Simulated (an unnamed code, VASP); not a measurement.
# CsBi2 (Fd-3m): VASP beside the unnamed code, part 2 of 2

One calculation is typed for both programs; each brings its own data sets. How far apart do they land? The cell is taken from a series of runs on this material, whose earlier steps may have relaxed, scaled, displaced or heated it; both programs get it as it stands.

VASP 6.6.1 and the unnamed code.

So far: The structure; VASP: relaxation of cell and atoms, r2SCAN.

## Step 3: unnamed code: relaxation of cell and atoms, r2SCAN

Level of this step: the unnamed code beside VASP: Kohn-Sham DFT, plane waves, r2SCAN (unnamed code).

The unnamed code runs on its default PAW (the set named soft_2) files.

The same cell, functional, mesh and smearing now go to the unnamed code.

Contents of input.yaml:

```yaml
crystal:
  lattice:
    - [0.0, 4.8795882, 4.8795882]
    - [4.8795882, 0.0, 4.8795882]
    - [4.8795882, 4.8795882, 0.0]
  atoms:
    - { symbol: Cs, position: [0.0, 0.0, 0.0] }
    - { symbol: Cs, position: [0.25, 0.25, 0.25] }
    - { symbol: Bi, position: [0.125, 0.625, 0.625] }
    - { symbol: Bi, position: [0.625, 0.625, 0.625] }
    - { symbol: Bi, position: [0.625, 0.625, 0.125] }
    - { symbol: Bi, position: [0.625, 0.125, 0.625] }
basis:
  ecutwfc: 500
  xc_grid: 2
hamiltonian:
  xc: r2scan
kpoints:
  mp_grid: { grid: [7, 7, 7] }
scf:
  occupations: { method: fermi_dirac, width: 0.05 }
  max_iter: 150
output:
  forces: true
  stress: true
relax:
  f_tol: 0.01
  max_steps: 60
  cell: {}
checkpoint:
  write: "../r2scan.run"
  compress: false
  write_wavefunctions: false
  write_every: 100000
```

On the command line:

```sh
$ dft run input.yaml --threads 1 --pin off --max-ram 2355MiB --backend cpu --events-out ev --progress --plain --runs-dir out
```

Numbers of over 12 decimals in the logs are rounded to 6 here.

Log:

```text
Engine: dft, aarch64-unknown-linux-gnu
Pseudopotentials: kind: paw
Pseudopotential: Cs, paw, valence charge 9, recommended cutoff 500 eV (meta_gga), Cs.paw
Pseudopotential: Bi, paw, valence charge 15, recommended cutoff 500 eV (meta_gga), Bi.paw
Functional definition: r2SCAN
  parameter k0 = 0.174
  parameter k1 = 0.065
  parameter a1 = 4.9479
  exchange = r2scan_x(k0 = k0, k1 = k1, a1 = a1)
  correlation = r2scan_c
Crystal: 6 atoms, lattice volume = 232.370 Å³
Basis set: ecut = 500 eV, 5961 PW (Γ), exchange–correlation on 108×108×108 points (8 copies of the dense FFT grid, shifted against one another)
Bands: 47, of which v1, the nominal top of the filled ones, is band 39 counted from 1 (38 counted from 0)
Symmetry: 48 space group operations
Space group: Fd-3m (ITA 227), of the structure as read, at distance tolerance 6.1e-5 Å
k-points: 20 of 343
Non-local potential: Cs, projectors of the file, l = 0: 3, l = 1: 2, l = 2: 2, l = 3: 2
Non-local potential: Bi, projectors of the file, l = 0: 2, l = 1: 2, l = 2: 2, l = 3: 2
PAW form: soft (Blöchl's): semilocal exchange-correlation on the pseudo side does not see the compensation charge
PAW frozen core: Cs, regenerated for the run's functional (the file was generated under x = pbe(κ = 0.804, μ = 0.219515), c = pbe(β = 0.066725))
PAW frozen core: Bi, regenerated for the run's functional (the file was generated under x = pbe(κ = 0.804, μ = 0.219515), c = pbe(β = 0.066725))
PAW one-centre angular grid: Cs, 302 points (default); XC on 160 Gauss nodes
PAW one-centre angular grid: Bi, 590 points (default); XC on 160 Gauss nodes
Initial density: superposition of atomic densities (neutral atoms: chi_scale 0, normalization atom), corrected by the library's trained network
Initial wavefunctions: pseudopotential atomic-orbital guess
Functional: x = r2scan, c = r2scan; τ floored in thin density (d = 2e-4 eV/Å³)
SCF iter   1: F=—  HF=-61018.146220 eV  |F-HF|=—  |Δ(HF+E_count)|=         —  Δρ=2.89e-3  dr2=2.31e-2  dr2_τ=1.93e-3  ethr=1.77e-3  ⟨swp⟩=9.1  Hψ=4068  notcnv=0  defer=7
preconditioner: auto → Kerker (q_TF=auto, 2.274 Å⁻¹)  [metal: Δε(μ)=0.012 eV  Ē_g=9.310 eV  σ=0.050 eV  W_gap=0.06  n_scr=58 (ndim 8)  ℏωp=14.2 eV  f_vac=0.000  D(μ)=7.28/eV (n_scr^D=58)]
SCF iter   2: F=—  HF=-61018.186661 eV  |F-HF|=—  |Δ(HF+E_count)|=   4.04e-2  Δρ=1.69e-3  dr2=1.10e-2  dr2_τ=3.04e-4  ethr=2.96e-5  ⟨swp⟩=2.0  Hψ=1604  notcnv=0  defer=35
SCF iter   3: F=—  HF=-61018.186761 eV  |F-HF|=—  |Δ(HF+E_count)|=   9.97e-5  Δρ=4.64e-4  dr2=2.43e-3  dr2_τ=2.83e-5  ethr=1.41e-5  ⟨swp⟩=2.0  Hψ=1345  notcnv=0  defer=35
SCF iter   4: F=—  HF=-61018.186193 eV  |F-HF|=—  |Δ(HF+E_count)|=   5.68e-4  Δρ=1.96e-4  dr2=3.50e-4  dr2_τ=3.07e-6  ethr=3.11e-6  ⟨swp⟩=2.0  Hψ=1254  notcnv=0  defer=35
SCF iter   5: F=—  HF=-61018.186123 eV  |F-HF|=—  |Δ(HF+E_count)|=   6.96e-5  Δρ=6.06e-5  dr2=1.17e-5  dr2_τ=2.33e-7  ethr=4.48e-7  ⟨swp⟩=2.0  Hψ=1310  notcnv=0  defer=35
SCF iter   6: F=—  HF=-61018.186094 eV  |F-HF|=—  |Δ(HF+E_count)|=   2.95e-5  Δρ=1.86e-5  dr2=1.12e-6  dr2_τ=1.67e-8  ethr=1.50e-8  ⟨swp⟩=2.0  Hψ=1524  notcnv=0  defer=35
SCF iter   7: F=-61018.186095 eV  HF=-61018.186095 eV  |F-HF|=3.70e-8  |Δ(HF+E_count)|=   1.12e-6  Δρ=3.97e-6  dr2=4.03e-8  dr2_τ=4.02e-9  ethr=1.28e-10  ⟨swp⟩=4.0  Hψ=4831  notcnv=0
SCF 1 converged in 7 iterations: F = -61018.186095 eV  dr2 = 4.03e-8
  greatest PAW one-centre occupation: 0.986 electrons in one spin orbital (limit 2), on the Bi atom at site 4 (counted from 0), in its partial waves of l = 2
relax step   1: F+E_penalty+E_count = -61018.18609501 eV  Δ(F+E_penalty+E_count) = +0.000e0 eV  max|allowed force component| = 3.084e-18 eV/Å  Δτ_max = 0.0000 Å  P = +0.245 GPa  Ω = 232.370 Å³  (7 SCF iters, dr2 threshold 1.00e-7 eV, accepted)
[...]
relax step   2: F+E_penalty+E_count = -61018.18735954 eV  Δ(F+E_penalty+E_count) = -1.265e-3 eV  max|allowed force component| = 1.465e-17 eV/Å  Δτ_max = 0.0000 Å  P = +0.034 GPa  Ω = 234.003 Å³  energy of the carried Pulay correction = -1.542e-4 eV  (13 SCF iters, dr2 threshold 1.51e-7 eV, accepted)
[...]
relax step   3: F+E_penalty+E_count = -61018.18751355 eV  Δ(F+E_penalty+E_count) = -1.540e-4 eV  max|allowed force component| = 1.465e-17 eV/Å  Δτ_max = 0.0000 Å  P = +0.035 GPa  Ω = 234.003 Å³  stress off target by 3.49e-2 GPa  SCF on the basis re-selected at this cell (its energy is not comparable with the rows above)  (6 SCF iters)
basis re-selected at this cell: Δ(F+E_penalty+E_count) = -1.540e-4 eV, ΔP = +0.001 GPa vs the last step (what re-selecting the basis moved, of the pressure what is left beyond the Pulay correction that the steps carried, after the strain that the cell walked since its last selection, with what the two solves' SCF thresholds leave and, on support functions, any second-order correction that the steps lacked; it is no m [...]
SCF converged after 6 iterations
Free energy (F): -61018.187514 eV
Harris-Foulkes:  -61018.187514 eV  (|F-HF|=1.46e-11)
Internal energy: -61018.131007 eV  (E = F + TS)
E sigma→0 (E₀):  -61018.159260 eV
Entropy (-TS):   -0.056507 eV (-9.418 meV/atom)
Fermi energy:    8.435650 eV
--- Per-component energies (eV) ---
  E_band       = -587.602794
  E_kinetic    = 1491.188382
  E_local      = -7330.236700  (includes V_loc(G=0)·N_el)
  E_nonlocal   = 2300.746175
  E_hartree    = 2509.082431
  E_xc         = -887.547249
  E_vxc        = -900.610058  (∫ρ·V_xc dr)
  E_paw        = -52942.184815  (= ΣΔE_a)
  E_vpaw       = -1223.796069  (= ΣTr[D̂ρ^β])
  E_aug_tail   = -0.001082  (compensation charges beyond the density's cutoff)
  E_vtau       = 56.941731  (kinetic-family band-sum trace: ∫τ·v_τ [+ j·A + Jᵃ·Aᵃ] dr)
  E_ewald      = -6162.780096
  E_core_change = 3.601947  (= ΣΔE_core)
  E_smearing   = -0.056507  (= −TS)
  E_closure    = -0.000000  (closes the sum)
  Σ components = -61018.187514   (vs F -61018.187514, Δ=0.00e0)
--- Forces (eV/Å), atoms counted from 1 ---
  atom   1  Cs    -0.00000000    -0.00000000    -0.00000000
  atom   2  Cs     0.00000000     0.00000000     0.00000000
  atom   3  Bi     0.00000000    -0.00000000     0.00000000
  atom   4  Bi     0.00000000    -0.00000000     0.00000000
  atom   5  Bi     0.00000000    -0.00000000     0.00000000
  atom   6  Bi     0.00000000    -0.00000000    -0.00000000
  max |Σ_I F_I| component: 2.31e-18 eV/Å
--- Stress (GPa, compression-positive) ---
        0.034907       0.000000       0.000000
        0.000000       0.034907       0.000000
        0.000000       0.000000       0.034907
  P = ⅓ Tr σ = 0.0349 GPa (0.349 kbar)
--- Relaxed structure (2 steps of the walk, 2 accepted, 1 SCFs on fresh bases) ---
  F+E_penalty+E_count = -61018.18751355 eV   max|allowed force component| = 1.465e-17 eV/Å   (the final SCF, on the basis selected at the relaxed cell)
  cell:  # Å, volume = 234.0025 Å³
    - [0, 4.890991, 4.890991]
    - [4.890991, 0, 4.890991]
    - [4.890991, 4.890991, 0]
  atoms:
    - { symbol: Cs, position: [0, 0, 0] }
    - { symbol: Cs, position: [0.25, 0.25, 0.25] }
    - { symbol: Bi, position: [0.125000, 0.625000, 0.625000] }
    - { symbol: Bi, position: [0.625000, 0.625000, 0.625000] }
    - { symbol: Bi, position: [0.625000, 0.625000, 0.125000] }
    - { symbol: Bi, position: [0.625000, 0.125000, 0.625000] }
```

Elapsed: 3.1 min, on 1 thread of Arm Neoverse N1, shared host.

In the SCF lines HF is the Harris–Foulkes energy and dr2 the Hartree energy of the density residual, in eV; the loop may stop once dr2 is under the threshold and the program's other checks hold. Hψ counts applications of the Hamiltonian.

## Step 4: Differences

Known differences besides the potentials themselves: VASP keeps PBE cores, the unnamed code makes them for the functional; the cutoff is 500 eV in the unnamed code and 550 eV in VASP; the unnamed code adds a Pulay correction to the stress that steers its cell, VASP none. Total energies have different zeros and are not compared.

The two programs side by side:

```tsv
quantity	unnamed code	VASP	difference
volume (Å³)	234.00	234.49	-0.21 %
edge a after relaxation, in the typed setting (Å)	6.917	6.922	-0.07 %
```

## Step 5: Summary of results

- difference in volume (relaxation of cell and atoms, r2SCAN): -0.21 %

In words: The difference in volume is -0.21 % (relaxation of cell and atoms, r2SCAN), within the 1.2 % picked in this series as the mark of a large difference, as far as the stopping tolerances let one tell. Such differences can come from data sets, numerical settings and the points named under the comparisons, not from the functional's error against experiment.

[Lines on the potential files, build, host, timing and source positions are cut from VASP's logs without a mark.]

[Logs are printed without paths, hosts, clocks, repeated set-up lines and the standing remarks that a program may print on its own settings, such as how far it seeks lower states.]

[Hosts, paths, dates, database ids (printed as entryN), source tags and the programs' standing remarks are cut or masked in the printed files.]

[VASP runs that did not converge can be left out without a line of their own.]
